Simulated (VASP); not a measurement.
# EuSbO3 (Pm-3m) in VASP: notebook, part 2 of 2

VASP 6.6.1. The steps go on from the part before.

## Step 3: Single point, LDA+U, collinear spin, ferromagnetic start

The input, INCAR:

```
  PREC = Accurate
  ENCUT = 520
  EDIFF = 1E-6
  ISMEAR = -1
  SIGMA = 0.1
  LREAL = False
  LASPH = True
  NELM = 150
  ALGO = Normal
  ISIF = 2
  LWAVE = False
  LCHARG = True
  ISPIN = 2
  MAGMOM = 7 0 0 0 0
  LORBIT = 11
  LMAXMIX = 6
  LDAU = True
  LDAUTYPE = 2
  LDAUL = 3 -1 -1
  LDAUU = 4 0 0
  LDAUJ = 0 0 0
  LDAUPRINT = 1
  GGA = CA
  LELF = True
  LVHAR = True
  NBANDS = 32
```

The input, KPOINTS:

```
regular mesh
0
Gamma
  6 6 6
```

The input, POSCAR:

```
EuSbO3
1.0
    4.2186650000      0.0000000000      0.0000000000
    0.0000000000      4.2186650000      0.0000000000
    0.0000000000      0.0000000000      4.2186650000
Eu Sb O
1 1 3
Direct
    0.0000000000      0.0000000000      0.0000000000
    0.5000000000      0.5000000000      0.5000000000
    0.5000000000      0.5000000000      0.0000000000
    0.5000000000      0.0000000000      0.5000000000
    0.0000000000      0.5000000000      0.5000000000
```

Potentials or basis: VASP PAW PBE potentials, release 64 (Eu, Sb, O).

Launch:

```bash
cat potpaw_PBE.64/Eu/POTCAR potpaw_PBE.64/Sb/POTCAR potpaw_PBE.64/O/POTCAR > POTCAR
mpirun -np 1 vasp_std > vasp.out
```

OUTCAR:

```text
PREC = Accurate
   ENCUT = 520
   EDIFF = 1E-6
   ISMEAR = -1
   LREAL = False
   LASPH = True
   NELM = 150
   ISIF = 2
   ISPIN = 2
   LORBIT = 11
   GGA = CA

 ion  position               nearest neighbor table
   1  0.000  0.000  0.000-   2 3.65   2 3.65   2 3.65   2 3.65   2 3.65   2 3.65   2 3.65   2 3.65

   2  0.500  0.500  0.500-   3 2.11   4 2.11   5 2.11   3 2.11   4 2.11   5 2.11   1 3.65   1 3.65
                             1 3.65   1 3.65   1 3.65   1 3.65   1 3.65   1 3.65
   3  0.500  0.500  0.000-   2 2.11   2 2.11
   4  0.500  0.000  0.500-   2 2.11   2 2.11
   5  0.000  0.500  0.500-   2 2.11   2 2.11

  LATTYP: Found a simple cubic cell.
 ALAT       =     4.2186650000

  Lattice vectors:

 A1 = (   4.2186650000,   0.0000000000,   0.0000000000)
 A2 = (   0.0000000000,   4.2186650000,   0.0000000000)
 A3 = (   0.0000000000,   0.0000000000,   4.2186650000)

Analysis of symmetry for initial positions (statically):
=====================================================================
 Subroutine PRICEL returns:
 Original cell was already a primitive cell.

 Routine SETGRP: Setting up the symmetry group for a
 simple cubic supercell.

 Subroutine GETGRP returns: Found 48 space group operations
 (whereof 48 operations were pure point group operations)
 out of a pool of 48 trial point group operations.

The static configuration has the point symmetry O_h .

Analysis of symmetry for dynamics (positions and initial velocities):
=====================================================================
 Subroutine PRICEL returns:
 Original cell was already a primitive cell.

 Routine SETGRP: Setting up the symmetry group for a
 simple cubic supercell.

 Subroutine GETGRP returns: Found 48 space group operations
 (whereof 48 operations were pure point group operations)
 out of a pool of 48 trial point group operations.

The dynamic configuration has the point symmetry O_h .

Analysis of structural, dynamic, and magnetic symmetry:
=====================================================================
 Subroutine PRICEL returns:
 Original cell was already a primitive cell.

 Routine SETGRP: Setting up the symmetry group for a
 simple cubic supercell.

 Subroutine GETGRP returns: Found 48 space group operations
[... 176 lines left out ...]
  o =  0.0023  v =  0.0000  0.0000  0.0000  0.0000  0.0000  0.0000  0.0000 -0.0001  0.0000  0.0001 -0.0000  0.0001  1.0000  0.0001      0.0000  0.0000  0.0000  0.0000  0.0000  0.0000  0.0000  0.0000  0.0000  0.0000  0.0000  0.0000  0.0000  0.0000
  o =  0.0023  v =  0.0000  0.0000  0.0000  0.0000  0.0000  0.0000  0.0000  0.0002 -0.0000 -0.0002  0.0000  0.7906 -0.0001  0.6124      0.0000  0.0000  0.0000  0.0000  0.0000  0.0000  0.0000  0.0000  0.0000  0.0000  0.0000  0.0000  0.0000  0.0000
  o =  0.0023  v =  0.0000  0.0000  0.0000  0.0000  0.0000  0.0000  0.0000 -0.6124  0.0000  0.7906  0.0000  0.0002 -0.0001  0.0002      0.0000  0.0000  0.0000  0.0000  0.0000  0.0000  0.0000  0.0000  0.0000  0.0000  0.0000  0.0000  0.0000  0.0000
  o =  0.9712  v =  0.0000  1.0000 -0.0000  0.0000 -0.0000  0.0000 -0.0000  0.0000  0.0000  0.0000  0.0000  0.0000  0.0000  0.0000      0.0000  0.0000  0.0000  0.0000  0.0000  0.0000  0.0000  0.0000  0.0000  0.0000  0.0000  0.0000  0.0000  0.0000
  o =  0.9767  v =  0.0001 -0.0000  0.0001  0.1025  0.6091 -0.0000 -0.7864  0.0000  0.0000  0.0000  0.0000  0.0000  0.0000  0.0000      0.0000  0.0000  0.0000  0.0000  0.0000  0.0000  0.0000  0.0000  0.0000  0.0000  0.0000  0.0000  0.0000  0.0000
  o =  0.9767  v =  0.7906  0.0000  0.6124 -0.0000 -0.0001 -0.0000  0.0001  0.0000  0.0000  0.0000  0.0000  0.0000  0.0000  0.0000      0.0000  0.0000  0.0000  0.0000  0.0000  0.0000  0.0000  0.0000  0.0000  0.0000  0.0000  0.0000  0.0000  0.0000
  o =  0.9767  v =  0.0000 -0.0000  0.0000  0.9947 -0.0628 -0.0000  0.0811  0.0000  0.0000  0.0000  0.0000  0.0000  0.0000  0.0000      0.0000  0.0000  0.0000  0.0000  0.0000  0.0000  0.0000  0.0000  0.0000  0.0000  0.0000  0.0000  0.0000  0.0000
  o =  0.9820  v =  0.6124 -0.0000 -0.7906 -0.0000  0.0000 -0.0000  0.0000  0.0000  0.0000  0.0000  0.0000  0.0000  0.0000  0.0000      0.0000  0.0000  0.0000  0.0000  0.0000  0.0000  0.0000  0.0000  0.0000  0.0000  0.0000  0.0000  0.0000  0.0000
  o =  0.9820  v =  0.0000 -0.0000 -0.0000 -0.0000 -0.7892 -0.0590 -0.6113  0.0000  0.0000  0.0000  0.0000  0.0000  0.0000  0.0000      0.0000  0.0000  0.0000  0.0000  0.0000  0.0000  0.0000  0.0000  0.0000  0.0000  0.0000  0.0000  0.0000  0.0000
  o =  0.9820  v = -0.0000  0.0000  0.0000 -0.0000  0.0467 -0.9983  0.0361  0.0000  0.0000  0.0000  0.0000  0.0000  0.0000  0.0000      0.0000  0.0000  0.0000  0.0000  0.0000  0.0000  0.0000  0.0000  0.0000  0.0000  0.0000  0.0000  0.0000  0.0000

 number of electron      39.9999985 magnetization       6.9744617

 Free energy of the ion-electron system (eV)
  ---------------------------------------------------
  ext. energy  EPLUGINS =         0.00000000
  ---------------------------------------------------
  free energy    TOTEN  =       -42.72269098 eV

  energy without entropy =      -42.68485015  energy(sigma->0) =      -42.70377057

 E-fermi :   5.8540     XC(G=0): -11.1099

 val. band max:        5.8457640866   @ k =   0.3333   0.3333   0.1667
 cond. band min:       5.8896679095   @ k =   0.5000   0.1667   0.0000
 fundamental gap:      0.0439038229
 Fermi energy:         5.8539816897

 spin component 1

 k-point     1 :       0.0000    0.0000    0.0000
  band No.  band energies     occupation
      1     -34.6412      1.00000
      2     -14.4667      1.00000
      3     -13.6740      1.00000
      4     -13.6740      1.00000
      5     -13.6740      1.00000
      6     -12.2178      1.00000
[... 689 lines left out ...]
     31      11.1640      0.00000
     32      11.1640      0.00000
 Fermi energy:         5.8539816897

 spin component 2

 k-point     1 :       0.0000    0.0000    0.0000
  band No.  band energies     occupation
      1     -31.7824      1.00000
      2     -14.4731      1.00000
      3     -12.2412      1.00000
      4     -12.2412      1.00000
      5     -11.5626      1.00000
      6     -11.5626      1.00000
[... 689 lines left out ...]
     31      13.3819      0.00000
     32      13.3819      0.00000

------------------------ aborting loop because EDIFF is reached ----------------------------------------

  FORCE on cell =-STRESS in cart. coord.  units (eV):
  Direction    XX          YY          ZZ          XY          YZ          ZX
  --------------------------------------------------------------------------------------
  -------------------------------------------------------------------------------------
  Total       -3.9197541     -3.9197541     -3.9197541      0.0000000     -0.0000000     -0.0000000
  in kB      -83.6458285    -83.6458285    -83.6458285      0.0000000     -0.0000000     -0.0000000
  external PRESSURE =     -83.6458285 kB  Pullay stress =       0.0000000 kB

 VOLUME and BASIS-vectors are now :
 -----------------------------------------------------------------------------
  energy-cutoff  :      520.00
  volume of cell :       75.08
      direct lattice vectors                 reciprocal lattice vectors
     4.218665000  0.000000000  0.000000000     0.237041813  0.000000000  0.000000000
     0.000000000  4.218665000  0.000000000     0.000000000  0.237041813  0.000000000
     0.000000000  0.000000000  4.218665000     0.000000000  0.000000000  0.237041813

 POSITION                                       TOTAL-FORCE (eV/Angst)
 -----------------------------------------------------------------------------------
      0.00000      0.00000      0.00000         0.000000      0.000000      0.000000
      2.10933      2.10933      2.10933         0.000000      0.000000      0.000000
      2.10933      2.10933      0.00000         0.000000      0.000000      0.000000
      2.10933      0.00000      2.10933         0.000000      0.000000      0.000000
      0.00000      2.10933      2.10933         0.000000      0.000000      0.000000
 -----------------------------------------------------------------------------------
    total drift:                                0.000000     -0.000000     -0.000000

  FREE ENERGIE OF THE ION-ELECTRON SYSTEM (eV)
  ---------------------------------------------------
  free  energy   TOTEN  =       -42.7226909835 eV

  energy  without entropy=      -42.6848501535  energy(sigma->0) =      -42.70377057

 total charge

# of ion       s       p       d       f       tot
--------------------------------------------------
    1        2.003   5.706   0.157   6.849  14.715
    2        1.190   0.887   0.179   0.000   2.256
    3        1.568   3.385   0.000   0.000   4.952
    4        1.568   3.385   0.000   0.000   4.952
    5        1.568   3.385   0.000   0.000   4.952
--------------------------------------------------
tot          7.896  16.747   0.336   6.849  31.828

 magnetization (x)

# of ion       s       p       d       f       tot
--------------------------------------------------
    1       -0.013  -0.095   0.023   6.831   6.747
    2       -0.004  -0.001   0.000   0.000  -0.004
    3       -0.000  -0.016   0.000   0.000  -0.016
    4       -0.000  -0.016   0.000   0.000  -0.016
    5       -0.000  -0.016   0.000   0.000  -0.016
--------------------------------------------------
tot         -0.017  -0.144   0.023   6.831   6.694
```

It took 3.8 min on 1 thread of AMD EPYC 7R13, shared host; peak memory 0.19 GiB.

What came out:

```yaml
Free_energy: -42.7227 eV
Pressure: -8.4 GPa
Net_moment: 6.97 μB per cell
Site_moments: Eu +6.75; Sb -0.00; O -0.02 μB
Valence_electrons_inside_the_program's_atomic_spheres: Eu 14.71; Sb 2.26; O 4.95
```

Eigenvalues of the final occupation matrices:
| site | spin | trace | eigenvalues |
| --- | --- | --- | --- |
| site 1 f | 1 | 6.85 | 0.97 0.98 0.98 0.98 0.98 0.98 0.98 |
| site 1 f | 2 | 0.01 | 0.00 0.00 0.00 0.00 0.00 0.00 0.00 |

Caveat: the PAW data sets were made with another functional, which shifts forces and pressure a little; spin-orbit coupling is left out, which moves the levels of the heavy elements; a cell with one magnetic atom can't hold antiferromagnetic order, which such compounds often take. The state reached can hang on the start; a lower one may exist.

## Step 4: Single point, LDA+U, collinear spin, ferromagnetic start

The input, INCAR:

```
SYSTEM = EuSbO3
PREC = Accurate
ENCUT = 520
EDIFF = 1E-7
ISMEAR = -1
SIGMA = 0.1
LREAL = .FALSE.
LASPH = .TRUE.
NELM = 150
ALGO = Normal
ISIF = 2
LWAVE = .FALSE.
LCHARG = .FALSE.
ISPIN = 2
MAGMOM = 7 0 0 0 0
LORBIT = 11
LMAXMIX = 6
LDAU = .TRUE.
LDAUTYPE = 2
LDAUL = 3 -1 -1
LDAUU = 6 0 0
LDAUJ = 0 0 0
LDAUPRINT = 1
GGA = CA
NBANDS = 32
```

The input, KPOINTS:

```
regular mesh
0
G
  6 6 6
  0 0 0
```

POSCAR is that of step 3.

Potentials or basis: VASP PAW PBE potentials, release 64 (Eu, Sb, O).

Launch:

```bash
cat potpaw_PBE.64/Eu/POTCAR potpaw_PBE.64/Sb/POTCAR potpaw_PBE.64/O/POTCAR > POTCAR
mpirun -np 1 vasp_std > vasp.out
```

OUTCAR:

```text
SYSTEM = EuSbO3
   PREC = Accurate
   ENCUT = 520
   EDIFF = 1E-7
   ISMEAR = -1
   LREAL = .FALSE.
   LASPH = .TRUE.
   NELM = 150
   ISIF = 2
   ISPIN = 2
   LORBIT = 11
   GGA = CA

 ion  position               nearest neighbor table
   1  0.000  0.000  0.000-   2 3.65   2 3.65   2 3.65   2 3.65   2 3.65   2 3.65   2 3.65   2 3.65

   2  0.500  0.500  0.500-   3 2.11   4 2.11   5 2.11   3 2.11   4 2.11   5 2.11   1 3.65   1 3.65
                             1 3.65   1 3.65   1 3.65   1 3.65   1 3.65   1 3.65
   3  0.500  0.500  0.000-   2 2.11   2 2.11
   4  0.500  0.000  0.500-   2 2.11   2 2.11
   5  0.000  0.500  0.500-   2 2.11   2 2.11

  LATTYP: Found a simple cubic cell.
 ALAT       =     4.2186650000
[... 1674 lines left out ...]
      0.00000      0.00000      0.00000         0.000000      0.000000      0.000000
      2.10933      2.10933      2.10933         0.000000      0.000000      0.000000
      2.10933      2.10933      0.00000         0.000000      0.000000      0.000000
      2.10933      0.00000      2.10933         0.000000      0.000000      0.000000
      0.00000      2.10933      2.10933         0.000000      0.000000      0.000000
 -----------------------------------------------------------------------------------
    total drift:                                0.000000     -0.000000     -0.000000

  FREE ENERGIE OF THE ION-ELECTRON SYSTEM (eV)
  ---------------------------------------------------
  free  energy   TOTEN  =       -42.5759775241 eV

  energy  without entropy=      -42.5415007038  energy(sigma->0) =      -42.55873911

 total charge

# of ion       s       p       d       f       tot
--------------------------------------------------
    1        2.004   5.711   0.154   6.868  14.737
    2        1.189   0.886   0.179   0.000   2.254
    3        1.567   3.385   0.000   0.000   4.953
    4        1.567   3.385   0.000   0.000   4.953
    5        1.567   3.385   0.000   0.000   4.953
--------------------------------------------------
tot          7.894  16.754   0.333   6.868  31.849

 magnetization (x)

# of ion       s       p       d       f       tot
--------------------------------------------------
    1       -0.013  -0.096   0.022   6.853   6.766
    2       -0.003  -0.001   0.000   0.000  -0.004
    3       -0.000  -0.016   0.000   0.000  -0.016
    4       -0.000  -0.016   0.000   0.000  -0.016
    5       -0.000  -0.016   0.000   0.000  -0.016
--------------------------------------------------
tot         -0.017  -0.144   0.022   6.853   6.714
```

Wall time 3.6 min (1 thread of AMD EPYC 7R13, shared host); peak memory 0.19 GiB.

What came out:

| Property | Result |
| --- | --- |
| Free energy | -42.5760 eV |
| Pressure | -8.3 GPa |
| Net moment | 6.99 μB per cell |
| Site moments | Eu +6.77; Sb -0.00; O -0.02 μB |
| Valence electrons inside the program's atomic spheres | Eu 14.74; Sb 2.25; O 4.95 |

Levels at points of the mesh, in eV from the Fermi level:
Spin up:
```csv
k point,band 20,band 21,band 22,band 23,band 24,band 25,band 26,band 27
"(0.00, 0.00, 0.00)",-1.42,-1.42,-1.34,-1.34,-1.34,1.69,1.69,1.77
"(0.50, 0.00, 0.00)",-1.48,-1.48,-1.39,-1.39,-0.19,2.97,3.21,3.77
"(0.50, 0.50, 0.00)",-1.48,-1.48,-1.47,-1.46,1.91,3.51,3.51,3.54
"(0.50, 0.50, 0.50)",-1.46,-1.34,-1.34,-1.34,1.26,1.26,1.26,3.77
```
Spin down:
| k point | band 14 | band 15 | band 16 | band 17 | band 18 | band 19 |
| --- | --- | --- | --- | --- | --- | --- |
| (0.00, 0.00, 0.00) | -3.65 | -3.49 | -3.49 | -3.49 | 2.18 | 2.28 |
| (0.50, 0.00, 0.00) | -3.93 | -3.81 | -3.81 | -0.21 | 3.43 | 3.81 |
| (0.50, 0.50, 0.00) | -4.29 | -4.14 | -2.77 | 1.90 | 3.48 | 3.48 |
| (0.50, 0.50, 0.50) | -2.71 | -2.71 | -2.71 | 1.48 | 1.48 | 1.48 |

Eigenvalues of the final occupation matrices:
| site | spin | trace | eigenvalues |
| --- | --- | --- | --- |
| site 1 f | 1 | 6.87 | 0.98 0.98 0.98 0.98 0.98 0.98 0.98 |
| site 1 f | 2 | 0.01 | 0.00 0.00 0.00 0.00 0.00 0.00 0.00 |

Caveat: the PAW data sets were made with another functional, which shifts forces and pressure a little; spin-orbit coupling is left out, which moves the levels of the heavy elements; a cell with one magnetic atom can't hold antiferromagnetic order, which such compounds often take. The state reached can hang on the start; a lower one may exist.

## Step 5: Single point, LDA+U, collinear spin, ferromagnetic start

The input, INCAR:

```
  PREC = Accurate
  ENCUT = 520
  EDIFF = 1E-7
  ISMEAR = -1
  SIGMA = 0.1
  LREAL = False
  LASPH = True
  NELM = 150
  ALGO = Normal
  ISIF = 2
  LWAVE = False
  LCHARG = True
  ISPIN = 2
  MAGMOM = 7 0 0 0 0
  LORBIT = 11
  LMAXMIX = 6
  LDAU = True
  LDAUTYPE = 2
  LDAUL = 3 -1 -1
  LDAUU = 8 0 0
  LDAUJ = 0 0 0
  LDAUPRINT = 1
  GGA = CA
  LELF = True
  LVHAR = True
  NBANDS = 32
```

The input, KPOINTS:

```
regular mesh
0
Gamma
  6 6 6
```

POSCAR is that of step 4.

Launch:

```bash
cat potpaw_PBE.64/Eu/POTCAR potpaw_PBE.64/Sb/POTCAR potpaw_PBE.64/O/POTCAR > POTCAR
mpirun -np 1 vasp_std > vasp.out
```

Wall time 4 min (1 thread of AMD EPYC 7R13, shared host); peak memory 0.19 GiB.

The run converged. Its results:

```
Free energy                                           : -42.4445 eV
Pressure                                              : -8.3 GPa
Net moment                                            : 6.99 μB per cell
Site moments                                          : Eu +6.78; Sb -0.00; O -0.02 μB
Valence electrons inside the program's atomic spheres : Eu 14.75; Sb 2.25; O 4.95
```

Levels at points of the mesh, in eV from the Fermi level:
Spin up:
```csv
k point,band 20,band 21,band 22,band 23,band 24,band 25,band 26,band 27
"(0.00, 0.00, 0.00)",-2.21,-2.21,-2.08,-2.08,-2.08,1.72,1.72,1.79
"(0.50, 0.00, 0.00)",-2.28,-2.28,-2.16,-2.16,-0.19,3.00,3.24,3.81
"(0.50, 0.50, 0.00)",-2.28,-2.28,-2.27,-2.27,1.91,3.50,3.50,3.57
"(0.50, 0.50, 0.50)",-2.26,-2.02,-2.02,-2.02,1.27,1.27,1.27,3.78
```
Spin down:
| k point | band 13 | band 14 | band 15 | band 16 | band 17 | band 18 | band 19 | band 20 |
| --- | --- | --- | --- | --- | --- | --- | --- | --- |
| (0.00, 0.00, 0.00) | -3.64 | -3.64 | -3.48 | -3.48 | -3.48 | 2.19 | 2.30 | 2.30 |
| (0.50, 0.00, 0.00) | -3.92 | -3.92 | -3.80 | -3.80 | -0.21 | 3.45 | 3.83 | 4.64 |
| (0.50, 0.50, 0.00) | -4.28 | -4.28 | -4.14 | -2.76 | 1.90 | 3.49 | 3.49 | 4.33 |
| (0.50, 0.50, 0.50) | -4.12 | -2.70 | -2.70 | -2.70 | 1.49 | 1.49 | 1.49 | 3.76 |

Eigenvalues of the final occupation matrices:
```tsv
site	spin	trace	eigenvalues
site 1 f	1	6.88	0.98 0.98 0.98 0.98 0.99 0.99 0.99
site 1 f	2	0.01	0.00 0.00 0.00 0.00 0.00 0.00 0.00
```

Caveat: the PAW data sets were made with another functional, which shifts forces and pressure a little; spin-orbit coupling is left out, which moves the levels of the heavy elements; a cell with one magnetic atom can't hold antiferromagnetic order, which such compounds often take.

## Step 6: The runs side by side

```tsv
U	gap on the mesh (eV)	pressure (GPa)	moment (μB)
Eu f U = 2.0 eV	none	-7.8	6.92
Eu f U = 4.0 eV	none	-8.4	6.97
Eu f U = 6.0 eV	none	-8.3	6.99
Eu f U = 8.0 eV	none	-8.3	6.99
```

Alike in all rows: task single point; level LDA+U; potentials or basis VASP PAW PBE potentials, release 64 (Eu, Sb, O); spin collinear, ferromagnetic start; cell as given; k mesh 6 × 6 × 6; cutoff (eV) 520; smearing fermi-dirac 0.1 eV.

Caveats: the PAW data sets were made with another functional, which shifts forces and pressure a little; spin-orbit coupling is left out, which moves the levels of the heavy elements; a cell with one magnetic atom can't hold antiferromagnetic order, which such compounds often take.

Absolute energies hang on the potentials; compare differences alone.
